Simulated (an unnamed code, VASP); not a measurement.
# Cross-check of Ce (fcc) between VASP and the unnamed code

Wanted: the spread between two codes on one cell, functional and k mesh. The cell is taken from a series of runs on this material, whose earlier steps may have relaxed, scaled, displaced or heated it; both programs get it as it stands.

Program: the unnamed code. Level of theory: plane waves, with VASP 6.6.1 beside it; HSE06. Results are calculated unless marked as measured.

In doubt: the hybrid run may have settled on a false gap or state, so the values of those runs are not to be relied on; where a d or f shell is part filled, a hybrid can land on a higher state, so the values of those runs are not to be relied on; a part-filled 4f shell, where there is one, can sit in one of many states, so energies may not be the lowest and differences between runs may mislead; derivatives with an open 4f shell can jump between states, which bears on forces and vibrations.

## Step 1: Starting point

The structure is cubic, space group Fm-3m (No. 225). The conventional cell has a = 4.730 Å, b = 4.730 Å, c = 4.730 Å, α = 90.00°, β = 90.00°, γ = 90.00°. Nearest to Ce lie 12 Ce at 3.34 Å.

## Step 2: unnamed code: single point, HSE06

The unnamed code runs on its default PAW (the set named soft_2) files.

A single point takes one fixed geometry, so differences don't come from the geometry; what else differs is listed under the comparison.

input.yaml

```yaml
crystal:
  lattice:
    - [0.0, 2.3648598477, 2.3648598477]
    - [2.3648598477, 0.0, 2.3648598477]
    - [2.3648598477, 2.3648598477, 0.0]
  atoms:
    - { symbol: Ce, position: [0.0, 0.0, 0.0], spin: 1.0 }
magnetization:
  spin_polarized: true
basis:
  ecutwfc: 420
  xc_grid: 2
hamiltonian:
  xc: hse06
kpoints:
  mp_grid: { grid: [8, 8, 8] }
scf:
  occupations: { method: fermi_dirac, width: 0.05 }
  max_iter: 150
output:
  forces: true
  stress: true
checkpoint:
  write: "../hse06.run"
  compress: false
  write_wavefunctions: false
  write_every: 100000
```

Launch:

```console
$ dft run input.yaml --threads 4 --pin off --max-ram 9420MiB --backend cpu --events-out ev --progress --plain --runs-dir out
```

Numbers of over 12 decimals in the logs are rounded to 6 here.

What it wrote:

```text
Warning: output.stress: scf.convergence.dr2_threshold = 1e-7 eV (the SCF's general default) is looser than the 1e-10 eV advised for a printed stress (1e-10 eV for each atom of the cell: 1). What an SCF threshold leaves in a stress goes as its square root, and in the free energy as the threshold itself, and one threshold admits the most on a small cell: [figures from the program's tests cut] Set scf.convergence.dr2_threshold to 1e-10 eV or tighter. The threshold is an SCF's pass mark: one that does not reach it within its budget of iterations ends unconverged, or closes short of it on a stop that the run arms, and scf.convergence.dr2_threshold's page says what that costs each kind of run
Warning: output.stress: scf.exx.energy_threshold = 1e-6 eV is looser than the 1e-8 eV advised for a stress under a hybrid functional (1e-8 eV for each atom of the cell: 1). Every SCF of the exchange loop can meet its threshold on dr2 while the loop round them stops early: no threshold on dr2 bounds what that leaves in the stress. Set scf.exx.energy_threshold to 1e-8 eV or tighter. The threshold is the loop's pass mark: a loop that does not reach it within its budget of cycles ends unconverged, and scf.exx.energy_threshold's page has the law
band count auto-derived: 16 (N_el = 12.0; filled up to band 6; 11 by the electrons, moments and atoms)
Engine: dft, aarch64-unknown-linux-gnu
Pseudopotentials: kind: paw
Pseudopotential: Ce, paw, valence charge 12, recommended cutoff 420 eV (normal), Ce.paw
Functional definition: HSE06
  parameter a = 0.25
  parameter omega = 0.11/bohr
  exchange = pbe_x - a*pbe_x_sr(omega) + a*exact_x_sr(omega)
  correlation = pbe_c
Crystal: 1 atoms, lattice volume = 26.451 Å³
Basis set: ecut = 420 eV, 531 PW (Γ), exchange–correlation on 48×48×48 points (8 copies of the dense FFT grid, shifted against one another)
Bands: 16, of which v1, the nominal top of the filled ones, is band 6 counted from 1 (5 counted from 0)
Symmetry: 48 space group operations
Space group: Fm-3m (ITA 225), of the structure as read, at distance tolerance 3.0e-5 Å
Magnetic group: BNS 225.116 (UNI 1618), of the structure as read, at distance tolerance 3.0e-5 Å
k-points: 29 of 512
Non-local potential: Ce, projectors of the file, l = 0: 3, l = 1: 2, l = 2: 2, l = 3: 3
PAW form: soft (Blöchl's): semilocal exchange-correlation on the pseudo side does not see the compensation charge
PAW frozen core: Ce, regenerated for the run's functional, and the local potential with it (the file was generated under x = pbe(κ = 0.804, μ = 0.219515), c = pbe(β = 0.066725))
PAW one-centre angular grid: Ce, 590 points (default); XC on 64 Gauss nodes
Initial density: superposition of atomic densities (chi_scale 0.1, normalization cell)
Starting moments: Σ|m| = 1 μB on 1 of 1 site
Initial wavefunctions: pseudopotential atomic-orbital guess
Functional: x = pbe(κ = 0.804, μ = 0.219515), c = pbe(β = 0.066725), warm-up for x = pbe(κ = 0.804, μ = 0.219515) + 0.25 (exact − pbe) at short range (hse, ω = 0.207870 Å⁻¹), c = pbe(β = 0.066725); HSE06 as pw.x's `hse` composes it (authors' and Libxc's form: `xc: wpbeh`)
iter 1 solved again at ethr=9.38e-2 eV; its pass at ethr=1.00e-1 eV (dr2=1.13e1 eV) is discarded
SCF iter   1: F=—  HF=-6579.380218 eV  |F-HF|=—  |Δ(HF+E_count)|=         —  Δρ=1.37e-1 (↑1.37e-1 ↓1.26e-1)  dr2=1.13e1  dr2_m=1.72e-1  M=0.261 μB ∫|m|=0.262 μB  β_m=0.30  ethr=9.38e-2  ⟨swp⟩=2.0  Hψ=4563  notcnv=0
preconditioner: auto → none  [metal: Δε(μ)=0.057 eV  Ē_g=15.243 eV  σ=0.050 eV  W_gap=0.28  n_scr=8 (ndim 8)  ℏωp=22.8 eV  f_vac=0.002  D(μ)=1.18/eV (n_scr^D=14)  sad-step TF]
SCF iter   2: F=—  HF=-6576.441982 eV  |F-HF|=—  |Δ(HF+E_count)|=    2.94e0  Δρ=8.89e-2 (↑8.89e-2 ↓8.52e-2)  dr2=4.68e0  dr2_m=8.42e-2  M=0.249 μB ∫|m|=0.249 μB  β_m=0.30  ethr=9.38e-2  ⟨swp⟩=2.4  Hψ=1887  notcnv=0
SCF iter   3: F=—  HF=-6578.580826 eV  |F-HF|=—  |Δ(HF+E_count)|=    2.14e0  Δρ=3.00e-1 (↑3.00e-1 ↓1.14e-1)  dr2=3.93e1  dr2_m=2.21e0  M=1.530 μB ∫|m|=1.530 μB  β_m=1.00  ethr=3.90e-2  ⟨swp⟩=4.3  Hψ=2996  notcnv=0
SCF iter   4: F=—  HF=-6575.387698 eV  |F-HF|=—  |Δ(HF+E_count)|=    3.19e0  Δρ=6.06e-2 (↑6.06e-2 ↓3.26e-2)  dr2=5.36e-1  dr2_m=3.32e-1  M=0.409 μB ∫|m|=0.409 μB  β_m=0.30  ethr=3.90e-2  ⟨swp⟩=3.6  Hψ=2355  notcnv=0
SCF iter   5: F=—  HF=-6575.549548 eV  |F-HF|=—  |Δ(HF+E_count)|=   1.62e-1  Δρ=3.00e-2 (↑3.00e-2 ↓2.21e-2)  dr2=2.27e-1  dr2_m=1.08e-1  M=0.377 μB ∫|m|=0.377 μB  β_m=0.30  ethr=4.47e-3  ⟨swp⟩=3.1  Hψ=2181  notcnv=0
[...]
Residual-converged pass: ⟨swp⟩=4.9  Hψ=2200  notcnv=0  max |occ|·‖R‖ = 9.8e-9 eV (tolerance 1.0e-8 eV)  dr2=2.36e-12  dr2_m=3.66e-12  dr2_onsite=4.28e-12  max |Δocc| = 1.5e-12
hybrid outer 9: dexx = +9.918e-10 eV, tail = 8.40e-8 eV, Δε = 9.44e-5 eV (about 3.53e-3 eV left of the loop's levels), ΔF = 1.39e-31 eV/Å (tail inf)
[...]
SCF 12 converged in 2 iterations: F = -6578.227737 eV  dr2 = 6.36e-13
hybrid outer 11: dexx = +2.407e-12 eV, tail = 1.60e-9 eV
Exchange kernel: α = 0.2500, screened, ω = 0.2079 Å⁻¹, Wigner–Seitz truncation, v(0) = 1046.8807 eV·Å³, q-mesh 8×8×8, nearest image of the exchange supercell L = 26.76 Å, pair-density grid 15×15×15, without the augmentation charges, whose exchange is taken in its separable form by FFT convolution over the k-point mesh (sized by the pseudopotential files, 20×20×20 at the most), smooth part of the exact exchange by density-matrix convolution
Frozen-core exchange: fock
SCF iter   1: F=—  HF=-6578.227737 eV  |F-HF|=—  |Δ(HF+E_count)|=         —  Δρ=2.44e-7 (↑2.44e-7 ↓1.98e-7)  dr2=8.76e-13  dr2_m=1.18e-11  M=0.059 μB ∫|m|=0.060 μB  β_m=0.30  ethr=1.33e-12  ⟨swp⟩=2.4  Hψ=1881  notcnv=0
SCF iter   2: F=—  HF=-6578.227737 eV  |F-HF|=—  |Δ(HF+E_count)|=  3.64e-12  Δρ=2.13e-7 (↑2.13e-7 ↓2.08e-7)  dr2=3.31e-13  dr2_m=1.08e-11  M=0.059 μB ∫|m|=0.060 μB  β_m=0.65  ethr=1.00e-12  ⟨swp⟩=2.0  Hψ=1294  notcnv=0
SCF iter   3: F=—  HF=-6578.227737 eV  |F-HF|=—  |Δ(HF+E_count)|=  6.37e-12  Δρ=2.11e-7 (↑2.11e-7 ↓1.09e-7)  dr2=4.07e-12  dr2_m=6.05e-12  M=0.059 μB ∫|m|=0.060 μB  β_m=0.82  ethr=1.00e-12  ⟨swp⟩=2.0  Hψ=1294  notcnv=0
SCF iter   4: F=-6578.227737 eV  HF=-6578.227737 eV  |F-HF|=9.09e-13  |Δ(HF+E_count)|=  3.73e-11  Δρ=1.58e-7 (↑1.16e-7 ↓1.58e-7)  dr2=2.18e-12  dr2_m=4.54e-12  M=0.059 μB ∫|m|=0.060 μB  ethr=1.00e-12  ⟨swp⟩=2.2  Hψ=1309  notcnv=0
SCF 13 converged in 4 iterations: F = -6578.227737 eV  dr2 = 2.18e-12
  Residual-converged pass: ⟨swp⟩=4.9  Hψ=2185  notcnv=0  max |occ|·‖R‖ = 9.8e-9 eV (tolerance 1.0e-8 eV)  dr2=2.42e-12  dr2_m=4.91e-12  dr2_onsite=7.26e-12  max |Δocc| = 1.9e-12
hybrid outer 12: dexx = +1.862e-10 eV, tail = 1.59e-9 eV, first dr2_mag = 1.18e-11 eV (risen), Δε = 2.93e-5 eV (about 1.05e-3 eV left of the loop's levels)
Exchange kernel: α = 0.2500, screened, ω = 0.2079 Å⁻¹, Wigner–Seitz truncation, v(0) = 1046.8807 eV·Å³, q-mesh 8×8×8, nearest image of the exchange supercell L = 26.76 Å, pair-density grid 15×15×15, without the augmentation charges, whose exchange is taken in its separable form by FFT convolution over the k-point mesh (sized by the pseudopotential files, 20×20×20 at the most), smooth part of the exact exchange by density-matrix convolution
Frozen-core exchange: fock
SCF iter   1: F=—  HF=-6578.227737 eV  |F-HF|=—  |Δ(HF+E_count)|=         —  Δρ=2.36e-7 (↑1.70e-7 ↓2.36e-7)  dr2=1.41e-12  dr2_m=1.00e-11  M=0.059 μB ∫|m|=0.060 μB  β_m=0.30  ethr=1.23e-12  ⟨swp⟩=2.2  Hψ=1869  notcnv=0
SCF iter   2: F=—  HF=-6578.227737 eV  |F-HF|=—  |Δ(HF+E_count)|=  9.09e-13  Δρ=2.09e-7 (↑2.09e-7 ↓1.90e-7)  dr2=3.65e-13  dr2_m=9.62e-12  M=0.059 μB ∫|m|=0.060 μB  β_m=0.65  ethr=1.00e-12  ⟨swp⟩=2.0  Hψ=1294  notcnv=0
SCF iter   3: F=-6578.227737 eV  HF=-6578.227737 eV  |F-HF|=9.09e-13  |Δ(HF+E_count)|=  1.82e-12  Δρ=1.41e-7 (↑1.35e-7 ↓1.41e-7)  dr2=3.49e-13  dr2_m=4.60e-12  M=0.059 μB ∫|m|=0.060 μB  ethr=1.00e-12  ⟨swp⟩=2.0  Hψ=1294  notcnv=0
SCF 14 converged in 3 iterations: F = -6578.227737 eV  dr2 = 3.49e-13
  Residual-converged pass: ⟨swp⟩=3.9  Hψ=1879  notcnv=0  max |occ|·‖R‖ = 9.9e-9 eV (tolerance 1.0e-8 eV)  dr2=3.49e-13  dr2_m=4.71e-12  dr2_onsite=6.43e-12  max |Δocc| = 1.9e-13
hybrid outer 13: dexx = +3.341e-12 eV, tail = 1.12e-9 eV, Δε = 3.73e-6 eV (about 5.54e-4 eV left of the loop's levels), ΔF = 5.26e-31 eV/Å (tail inf)
at 13 of the mixer's solves, all of them in the SCFs whose states led to this one, it left a direction of its history that read negative out of its fit and stepped the other way along it
this state was not tested for a lower state beside it, because the functional holds exact exchange (a hybrid, or Hartree-Fock), whose exchange loop this test does not read (fock_operator); the stability check (scf.self_checks: high) cannot read this state: a pseudopotential is PAW: the check reads norm-conserving sets alone
hybrid SCF converged: 13 outer / 85 inner (+17 warm-up), last move |dexx| = 3.34e-12 eV, tail = 1.12e-9 eV
Magnetization: 0.0594 μB (6.0297 up, 5.9703 down)
Absolute magnetization: 0.0602 μB (∫|ρ↑−ρ↓|, with the PAW one-centre terms)
Spin contamination: 0.0004 ħ² per cell (⟨S²⟩ above its minimum at these occupations)
Per-site moments (μB) at R_I (Å): [(0.051303, 1.379572)]
Free energy (F): -6578.227737 eV
Frozen-core exchange: fock
Harris-Foulkes:  -6578.227737 eV  (|F-HF|=9.09e-13)
Internal energy: -6578.214198 eV  (E = F + TS)
E sigma→0 (E₀):  -6578.220967 eV
Entropy (-TS):   -0.013539 eV (-13.539 meV/atom)
Fermi energy:    16.641591 eV
--- Per-component energies (eV) ---
  E_band       = 0.370348
  E_kinetic    = 383.328292
  E_local      = -291.462594  (includes V_loc(G=0)·N_el)
  E_nonlocal   = -59.646273
  E_hartree    = 98.185449
  E_xc         = -183.374206
  E_vxc        = -202.936842  (∫ρ·V_xc dr)
  E_exx        = -24.070363  (= α·E_x^exact, valence–valence)
  E_paw        = -5496.013909  (= ΣΔE_a)
  E_vpaw       = 22.857595  (= ΣTr[D̂ρ^β])
  E_aug_tail   = 0.000000  (compensation charges beyond the density's cutoff)
  E_ewald      = -1005.021074
  E_core_change = -0.139520  (= ΣΔE_core)
  E_smearing   = -0.013539  (= −TS)
  E_closure    = 0.000000  (closes the sum)
  Σ components = -6578.227737   (vs F -6578.227737, Δ=-9.09e-13)
--- Forces (eV/Å), atoms counted from 1 ---
  atom   1  Ce     0.00000000    -0.00000000     0.00000000
  max |Σ_I F_I| component: 7.89e-31 eV/Å
--- Stress (GPa, compression-positive) ---
       -2.215234       0.000000       0.000000
        0.000000      -2.215234      -0.000000
        0.000000       0.000000      -2.215234
  P = ⅓ Tr σ = -2.2152 GPa (-22.152 kbar)
--- Band table (eV; the first three rows and the last of 58) ---
  k-point 0 ↑: bands = ["-21.8859", "-1.6805", "-1.6805", "-1.6805", "12.9616", "16.0544", "17.4494", "17.4494", "17.4494"]
  k-point 1 ↑: bands = ["-21.8088", "-2.1981", "-1.7359", "-1.7359", "13.6733", "15.8524", "17.3300", "17.4674", "17.4674"]
  k-point 2 ↑: bands = ["-21.6161", "-3.3157", "-1.8661", "-1.8661", "14.3398", "16.3860", "17.0415", "17.5333", "17.5333"]
  k-point 28 ↓: bands = ["-21.1112", "-3.6473", "-3.6473", "-2.8240", "14.8358", "16.6984", "16.6984", "17.4726", "17.8779"]
  guard bands above this table: 7 of the run's 16 bands. The solve was not asked for them (output.publish_guard_bands: true or output.eigenvalues: true publishes all)
```

Run time: 7.6 min. Hardware: 4 threads of Arm Neoverse V2, overloaded host; peak memory 1.5 GiB.

The run ends at a pressure of -2.22 GPa.

(Continued in part 2 of 2.)

[Lines on the potential files, build, host, timing and source positions are cut from VASP's logs without a mark.]

[Logs are printed without paths, hosts, clocks, repeated set-up lines and the standing remarks that a program may print on its own settings, such as how far it seeks lower states.]

[Hosts, paths, dates, database ids (printed as entryN), source tags and the programs' standing remarks are cut or masked in the printed files.]

[VASP runs that did not converge can be left out without a line of their own.]
